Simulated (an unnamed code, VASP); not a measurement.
# Cross-check of Si26AsC27 (Moissanite 3C) between VASP and the unnamed code, part 2 of 2

Wanted: the spread between two codes on one cell, functional and k mesh.  The structure shown is the end of the VASP relaxation below.

VASP 6.6.1 and the unnamed code.

So far: Set-up; VASP: relaxation, PBEsol.

### Step 3. The unnamed code: single point, PBEsol

Level of this step: the unnamed code beside VASP: Kohn-Sham DFT, plane waves, PBEsol (unnamed code).

The unnamed code runs on its default PAW (the set named soft_2) files.

The same cell, functional, mesh and smearing now go to the unnamed code, which takes its cutoff from its data sets.

input.yaml

```yaml
crystal:
  lattice:
    - [0.0, 6.537, 6.537]
    - [6.537, 0.0, 6.537]
    - [6.537, 6.537, 0.0]
  atoms:
    - { symbol: As, position: [0.99996522, 0.00034655, 1.403e-05] }
    - { symbol: Si, position: [0.00149593, 0.00094734, 0.33487165] }
    - { symbol: Si, position: [0.00122683, 0.00118148, 0.66308494] }
    - { symbol: Si, position: [0.00105937, 0.33501996, 0.00110378] }
    - { symbol: Si, position: [0.00055358, 0.33320224, 0.33335497] }
    - { symbol: Si, position: [0.00091785, 0.33520511, 0.6632211] }
    - { symbol: Si, position: [0.00111247, 0.66321059, 0.00101726] }
    - { symbol: Si, position: [0.00119289, 0.66311761, 0.3349695] }
    - { symbol: Si, position: [0.0009672, 0.66649984, 0.66642716] }
    - { symbol: Si, position: [0.33516822, 0.0009497, 0.0010235] }
    - { symbol: Si, position: [0.33361995, 0.0002248, 0.33322925] }
    - { symbol: Si, position: [0.33498015, 0.00113897, 0.66320623] }
    - { symbol: Si, position: [0.33327821, 0.33322934, 0.00039405] }
    - { symbol: Si, position: [0.33326948, 0.33317864, 0.33346616] }
    - { symbol: Si, position: [0.33382071, 0.3337566, 0.66638185] }
    - { symbol: Si, position: [0.33479185, 0.66321036, 0.00111439] }
    - { symbol: Si, position: [0.33414437, 0.66614161, 0.3336452] }
    - { symbol: Si, position: [0.33388133, 0.66640158, 0.66629091] }
    - { symbol: Si, position: [0.66321091, 0.00108942, 0.00078669] }
    - { symbol: Si, position: [0.66326764, 0.00104757, 0.33488001] }
    - { symbol: Si, position: [0.66679153, 0.0008032, 0.66617619] }
    - { symbol: Si, position: [0.66281328, 0.33513124, 0.00103825] }
    - { symbol: Si, position: [0.66659799, 0.33357265, 0.33359348] }
    - { symbol: Si, position: [0.66636394, 0.33382777, 0.66622677] }
    - { symbol: Si, position: [0.66664352, 0.66648949, 0.0004689] }
    - { symbol: Si, position: [0.6666465, 0.66634306, 0.3334697] }
    - { symbol: Si, position: [0.66643815, 0.66668619, 0.66629381] }
    - { symbol: C, position: [0.2501982, 0.24991609, 0.25012544] }
    - { symbol: C, position: [0.24999694, 0.25022635, 0.58357847] }
    - { symbol: C, position: [0.25009937, 0.25007587, 0.91663817] }
    - { symbol: C, position: [0.250245, 0.58323749, 0.25020081] }
    - { symbol: C, position: [0.25030151, 0.58336409, 0.58331338] }
    - { symbol: C, position: [0.25012384, 0.58335956, 0.9165699] }
    - { symbol: C, position: [0.25063115, 0.91634406, 0.25010212] }
    - { symbol: C, position: [0.25035589, 0.9166271, 0.58328973] }
    - { symbol: C, position: [0.25548266, 0.91494882, 0.9149636] }
    - { symbol: C, position: [0.58333821, 0.25009336, 0.25010995] }
    - { symbol: C, position: [0.58351985, 0.25008806, 0.58319034] }
    - { symbol: C, position: [0.58331754, 0.25019196, 0.91640883] }
    - { symbol: C, position: [0.5838386, 0.58320015, 0.24978782] }
    - { symbol: C, position: [0.58351565, 0.58348562, 0.5831082] }
    - { symbol: C, position: [0.58368964, 0.58399492, 0.91608451] }
    - { symbol: C, position: [0.58366142, 0.91653455, 0.24989035] }
    - { symbol: C, position: [0.58386057, 0.91646649, 0.58367667] }
    - { symbol: C, position: [0.58410057, 0.91626009, 0.91591604] }
    - { symbol: C, position: [0.9168397, 0.25000529, 0.25016125] }
    - { symbol: C, position: [0.91657497, 0.25026199, 0.58339978] }
    - { symbol: C, position: [0.9146, 0.25580566, 0.91500758] }
    - { symbol: C, position: [0.91683432, 0.58327776, 0.25006124] }
    - { symbol: C, position: [0.9162214, 0.58407142, 0.58381558] }
    - { symbol: C, position: [0.91641086, 0.58387902, 0.91620075] }
    - { symbol: C, position: [0.9150872, 0.91487324, 0.25561302] }
    - { symbol: C, position: [0.91660194, 0.91635173, 0.58369459] }
    - { symbol: C, position: [0.9149674, 0.91505131, 0.91482346] }
total_charge: 1
hamiltonian:
  xc: pbesol
  pseudopotentials: { kind: paw }
kpoints:
  mp_grid: { grid: [2, 2, 2] }
scf:
  occupations: { method: gaussian, width: 0.05 }
  n_extra_bands: 17
output:
  forces: true
  eigenvalues: true
  write_density: true
  write_potential: true
  elf: true
  volumetric_format: npy
```

Launch:

```bash
dft run input.yaml --threads 8 --pin off --max-ram 18432MiB --backend cpu --events-out ev --progress --plain --runs-dir out
```

Numbers of over 12 decimals in the logs are rounded to 6 here.

The program printed:

```text
scf.n_extra_bands = 17 over 113 filled bands (N_el = 226.0): the run solves 130 bands
Engine: dft, aarch64-unknown-linux-gnu
Pseudopotentials: kind: paw
Pseudopotential: As, paw, valence charge 15, recommended cutoff 420 eV (normal), As.paw
Pseudopotential: Si, paw, valence charge 4, recommended cutoff 420 eV (normal), Si.paw
Pseudopotential: C, paw, valence charge 4, recommended cutoff 420 eV (normal), C.paw
Functional definition: PBEsol
  exchange = pbesol_x
  correlation = pbesol_c
Crystal: 54 atoms, lattice volume = 558.683 Å³
Basis set: ecut = 420 eV, 10969 PW (Γ), exchange–correlation on 128×128×128 points (8 copies of the dense FFT grid, shifted against one another)
Bands: 130, of which v1, the nominal top of the filled ones, is band 113 counted from 1 (112 counted from 0)
Symmetry: 1 space group operations
Space group: P1 (ITA 1), of the structure as read, at distance tolerance 8.2e-5 Å
k-points: 8
Non-local potential: As, projectors of the file, l = 0: 2, l = 1: 2, l = 2: 3, l = 3: 1
Non-local potential: Si, projectors of the file, l = 0: 2, l = 1: 2, l = 2: 2
Non-local potential: C, projectors of the file, l = 0: 2, l = 1: 2, l = 2: 1
PAW form: soft (Blöchl's): semilocal exchange-correlation on the pseudo side does not see the compensation charge
PAW frozen core: As, regenerated for the run's functional, and the local potential with it (the file was generated under x = pbe(κ = 0.804, μ = 0.219515), c = pbe(β = 0.066725))
PAW frozen core: Si, regenerated for the run's functional, and the local potential with it (the file was generated under x = pbe(κ = 0.804, μ = 0.219515), c = pbe(β = 0.066725))
PAW frozen core: C, regenerated for the run's functional, and the local potential with it (the file was generated under x = pbe(κ = 0.804, μ = 0.219515), c = pbe(β = 0.066725))
PAW one-centre angular grid: As, 590 points (default); XC on 64 Gauss nodes
PAW one-centre angular grid: Si, 110 points (default); XC on 64 Gauss nodes
PAW one-centre angular grid: C, 110 points (default); XC on 64 Gauss nodes
Initial density: superposition of atomic densities (neutral atoms scaled as one to the charged cell's electrons: chi_scale 0, normalization atom), corrected by the library's trained network
Initial wavefunctions: pseudopotential atomic-orbital guess
Functional: x = pbesol(κ = 0.804, μ = 0.123457), c = pbesol(β = 0.046)
SCF iter   1: F=—  HF=-27655.037373 eV  |F-HF|=—  |Δ(HF+E_count)|=         —  Δρ=6.54e-3  dr2=4.71e-1  ethr=1.77e-3  ⟨swp⟩=6.1  Hψ=4822  notcnv=0  defer=49
preconditioner: auto → Resta (q_TF=auto, 2.346 Å⁻¹)  ε∞=6.4  [insulator: Δε(μ)=1.153 eV  Ē_g=9.928 eV  σ=0.050 eV  W_gap=1.00  n_scr=112 (ndim 8)  ℏωp=23.1 eV  f_vac=0.000  D(μ)=0.00/eV (n_scr^D=0)  ε∞_Penn≈6.4]
SCF iter   2: F=—  HF=-27654.923181 eV  |F-HF|=—  |Δ(HF+E_count)|=   1.14e-1  Δρ=2.35e-3  dr2=6.69e-2  ethr=2.08e-4  ⟨swp⟩=2.2  Hψ=1733  notcnv=0  defer=77
SCF iter   3: F=—  HF=-27654.902613 eV  |F-HF|=—  |Δ(HF+E_count)|=   2.06e-2  Δρ=8.32e-4  dr2=4.85e-3  ethr=2.96e-5  ⟨swp⟩=2.0  Hψ=1891  notcnv=0  defer=77
SCF iter   4: F=—  HF=-27654.901233 eV  |F-HF|=—  |Δ(HF+E_count)|=   1.38e-3  Δρ=2.35e-4  dr2=2.88e-4  ethr=2.15e-6  ⟨swp⟩=2.0  Hψ=1885  notcnv=0  defer=77
SCF iter   5: F=—  HF=-27654.901142 eV  |F-HF|=—  |Δ(HF+E_count)|=   9.14e-5  Δρ=7.83e-5  dr2=3.21e-5  ethr=1.27e-7  ⟨swp⟩=2.0  Hψ=1823  notcnv=0  defer=77
SCF iter   6: F=—  HF=-27654.901391 eV  |F-HF|=—  |Δ(HF+E_count)|=   2.49e-4  Δρ=1.73e-5  dr2=1.83e-6  ethr=1.42e-8  ⟨swp⟩=2.0  Hψ=1943  notcnv=0  defer=87
SCF iter   7: F=—  HF=-27654.901391 eV  |F-HF|=—  |Δ(HF+E_count)|=   1.59e-9  Δρ=4.63e-6  dr2=1.39e-7  ethr=8.10e-10  ⟨swp⟩=2.0  Hψ=1857  notcnv=0  defer=87
SCF iter   8: F=-27654.901391 eV  HF=-27654.901391 eV  |F-HF|=1.79e-9  |Δ(HF+E_count)|=   3.10e-8  Δρ=1.11e-6  dr2=6.47e-9  ethr=4.42e-11  ⟨swp⟩=16.2  Hψ=8917  notcnv=0
SCF 1 converged in 8 iterations: F = -27654.901391 eV  dr2 = 6.47e-9
  greatest PAW one-centre occupation: 0.999 electrons in one spin orbital (limit 2), on the As atom at site 0 (counted from 0), in its partial waves of l = 2
SCF converged after 8 iterations
Free energy (F): -27654.901391 eV
Harris-Foulkes:  -27654.901391 eV  (|F-HF|=1.79e-9)
Internal energy: -27654.901391 eV  (E = F + TS)
E sigma→0 (E₀):  -27654.901391 eV
Fermi energy:    10.229773 eV
--- Per-component energies (eV) ---
  E_band       = 519.038813
  E_kinetic    = 3699.048512
  E_local      = -5227.664564  (includes V_loc(G=0)·N_el)
  E_nonlocal   = 709.875307
  E_hartree    = 2162.481475
  E_xc         = -2837.255441
  E_vxc        = -2964.713403  (∫ρ·V_xc dr)
  E_paw        = -17343.989268  (= ΣΔE_a)
  E_vpaw       = -22.469359  (= ΣTr[D̂ρ^β])
  E_aug_tail   = 0.000315  (compensation charges beyond the density's cutoff)
  E_ewald      = -8819.754447
  E_core_change = 2.356719  (= ΣΔE_core)
  E_smearing   = -0.000000  (= −TS)
  E_closure    = 0.000000  (closes the sum)
  E_deformation_potential = 18.226641  (in the stress; not in F)
  Σ components = -27654.901391   (vs F -27654.901391, Δ=0.00e0)
--- Forces (eV/Å), atoms counted from 1 ---
  atom   1  As    -0.00338639     0.01606398    -0.01384317
  atom   2  Si     0.00977495     0.00469249     0.00925856
  atom   3  Si    -0.01267969    -0.00733910     0.01246831
  atom   4  Si     0.00530367     0.01202290     0.00651980
  atom   5  Si    -0.00266056    -0.01256033    -0.00320992
  atom   6  Si    -0.01740794    -0.00676147     0.00181291
  atom   7  Si    -0.00768305     0.01010660    -0.00385479
  atom   8  Si    -0.01089245     0.00228965    -0.00559500
  atom   9  Si     0.00227608    -0.00477256     0.00876183
  atom  10  Si     0.01378620     0.00161618     0.01362575
  atom  11  Si     0.00649193    -0.00245247     0.00032369
  atom  12  Si    -0.01029770    -0.01459092     0.01100842
  atom  13  Si     0.00464744    -0.00601930     0.00102916
  atom  14  Si    -0.00246630    -0.00217673     0.00518250
  atom  15  Si    -0.00182334     0.00580048    -0.00157573
  atom  16  Si    -0.01734645     0.01464260    -0.00568147
  atom  17  Si     0.00519510    -0.00271559    -0.00080101
  atom  18  Si     0.00356859     0.00159425    -0.00059890
  atom  19  Si     0.02226737     0.00626066     0.00042463
  atom  20  Si    -0.00026569    -0.01395576    -0.00319963
  atom  21  Si     0.00756556    -0.00208200    -0.00179450
  atom  22  Si    -0.00139485     0.00466820    -0.00081444
  atom  23  Si     0.00598144     0.00055459     0.00886765
  atom  24  Si    -0.00135721     0.00153110     0.00836393
[...]
atom  47  C      0.00104547     0.01070709    -0.00059527
  atom  48  C     -0.05323855     0.04689965    -0.03773594
  atom  49  C      0.01334876    -0.00482175     0.00769259
  atom  50  C     -0.02392387     0.00638070    -0.00261373
  atom  51  C     -0.00322978     0.01019267    -0.00152194
  atom  52  C     -0.05180364    -0.06304770     0.04759949
  atom  53  C     -0.00232296     0.00069319     0.00096077
  atom  54  C      0.03688539     0.04717078     0.03853114
  max |Σ_I F_I| component: 1.65e-6 eV/Å
--- Band table (eV; the first three rows and the last of 8) ---
  k-point 0: bands = [... 109 lower, 8.7953, 9.6081, 9.6086, 9.6090, 11.9878, 12.0785, 12.0794, 12.0812, ... 13 higher]
  k-point 1: bands = [... 109 lower, 9.2371, 9.2387, 9.3025, 9.3034, 12.0358, 12.1943, 12.1952, 12.2471, ... 13 higher]
  k-point 2: bands = [... 109 lower, 9.2375, 9.2381, 9.3024, 9.3032, 12.0374, 12.1940, 12.1955, 12.2476, ... 13 higher]
  k-point 7: bands = [... 109 lower, 9.2375, 9.2381, 9.3027, 9.3036, 12.0361, 12.1942, 12.1962, 12.2467, ... 13 higher]
```

Elapsed: 17 s, on 8 threads of Arm Neoverse N1, shared host; peak memory 3.5 GiB.

### Step 4. Differences

Known differences besides the PAW data sets themselves: the data sets hold 226 valence electrons in the unnamed code (default PAW (the set named soft_2) files) and 216 in VASP; the cutoff is 420 eV in the unnamed code and 400 eV in VASP (PREC = Normal, projectors in real space); the unnamed code makes its cores anew for this functional, VASP keeps those of its PBE data sets; VASP leaves aspherical gradient terms in its spheres out (LASPH is not set), the unnamed code keeps them. Total energies have different zeros and are not compared.

Compared:

| quantity | unnamed code | VASP | difference |
| --- | --- | --- | --- |
| gap on the k mesh (eV) | 1.242 | 1.224 | +0.017 |

At this near-relaxed geometry the largest component of a force difference is 48 meV/Å.

### Step 5. Looking for the cause

The difference is large enough to ask for its cause, so further runs change the set-up of one program at a time, as the table lists.

```
                                                           run  r.m.s. force difference (meV/Å)
                                                      as above                               13
cores kept as stored, as VASP does, whose cores stay as stored                               14
                      unnamed's larger PAW set (cutoff 800 eV)                               13
                   norm-conserving potentials (cutoff 1143 eV)                               14
```

Wall times of the further runs, in the table's order: the unnamed code 12 s, the unnamed code 48 s and the unnamed code 49 s, on 8 threads of Arm Neoverse N1, shared host.

### Step 6. Results

```yaml
r_m_s_force_difference_single_point_pbesol: 13 meV/Å
```

The r.m.s. force difference is 13 meV/Å (single point, PBEsol), beyond the 12 meV/Å picked in this series as the mark of a large difference. For single point, PBEsol: no further run halves the r.m.s. force difference; only the unnamed code's side was varied, and the unnamed code's runs with other potentials lie closer to each other than to VASP, which for this quantity points to VASP's side; this was not tested here. Differences of this kind measure data sets and numerical settings, not the functional's error against experiment.

[Lines on the potential files, build, host, timing and source positions are cut from VASP's logs without a mark.]

[Logs are printed without paths, hosts, clocks, repeated set-up lines and the standing remarks that a program may print on its own settings, such as how far it seeks lower states.]

[Hosts, paths, dates, database ids (printed as entryN), source tags and the programs' standing remarks are cut or masked in the printed files.]
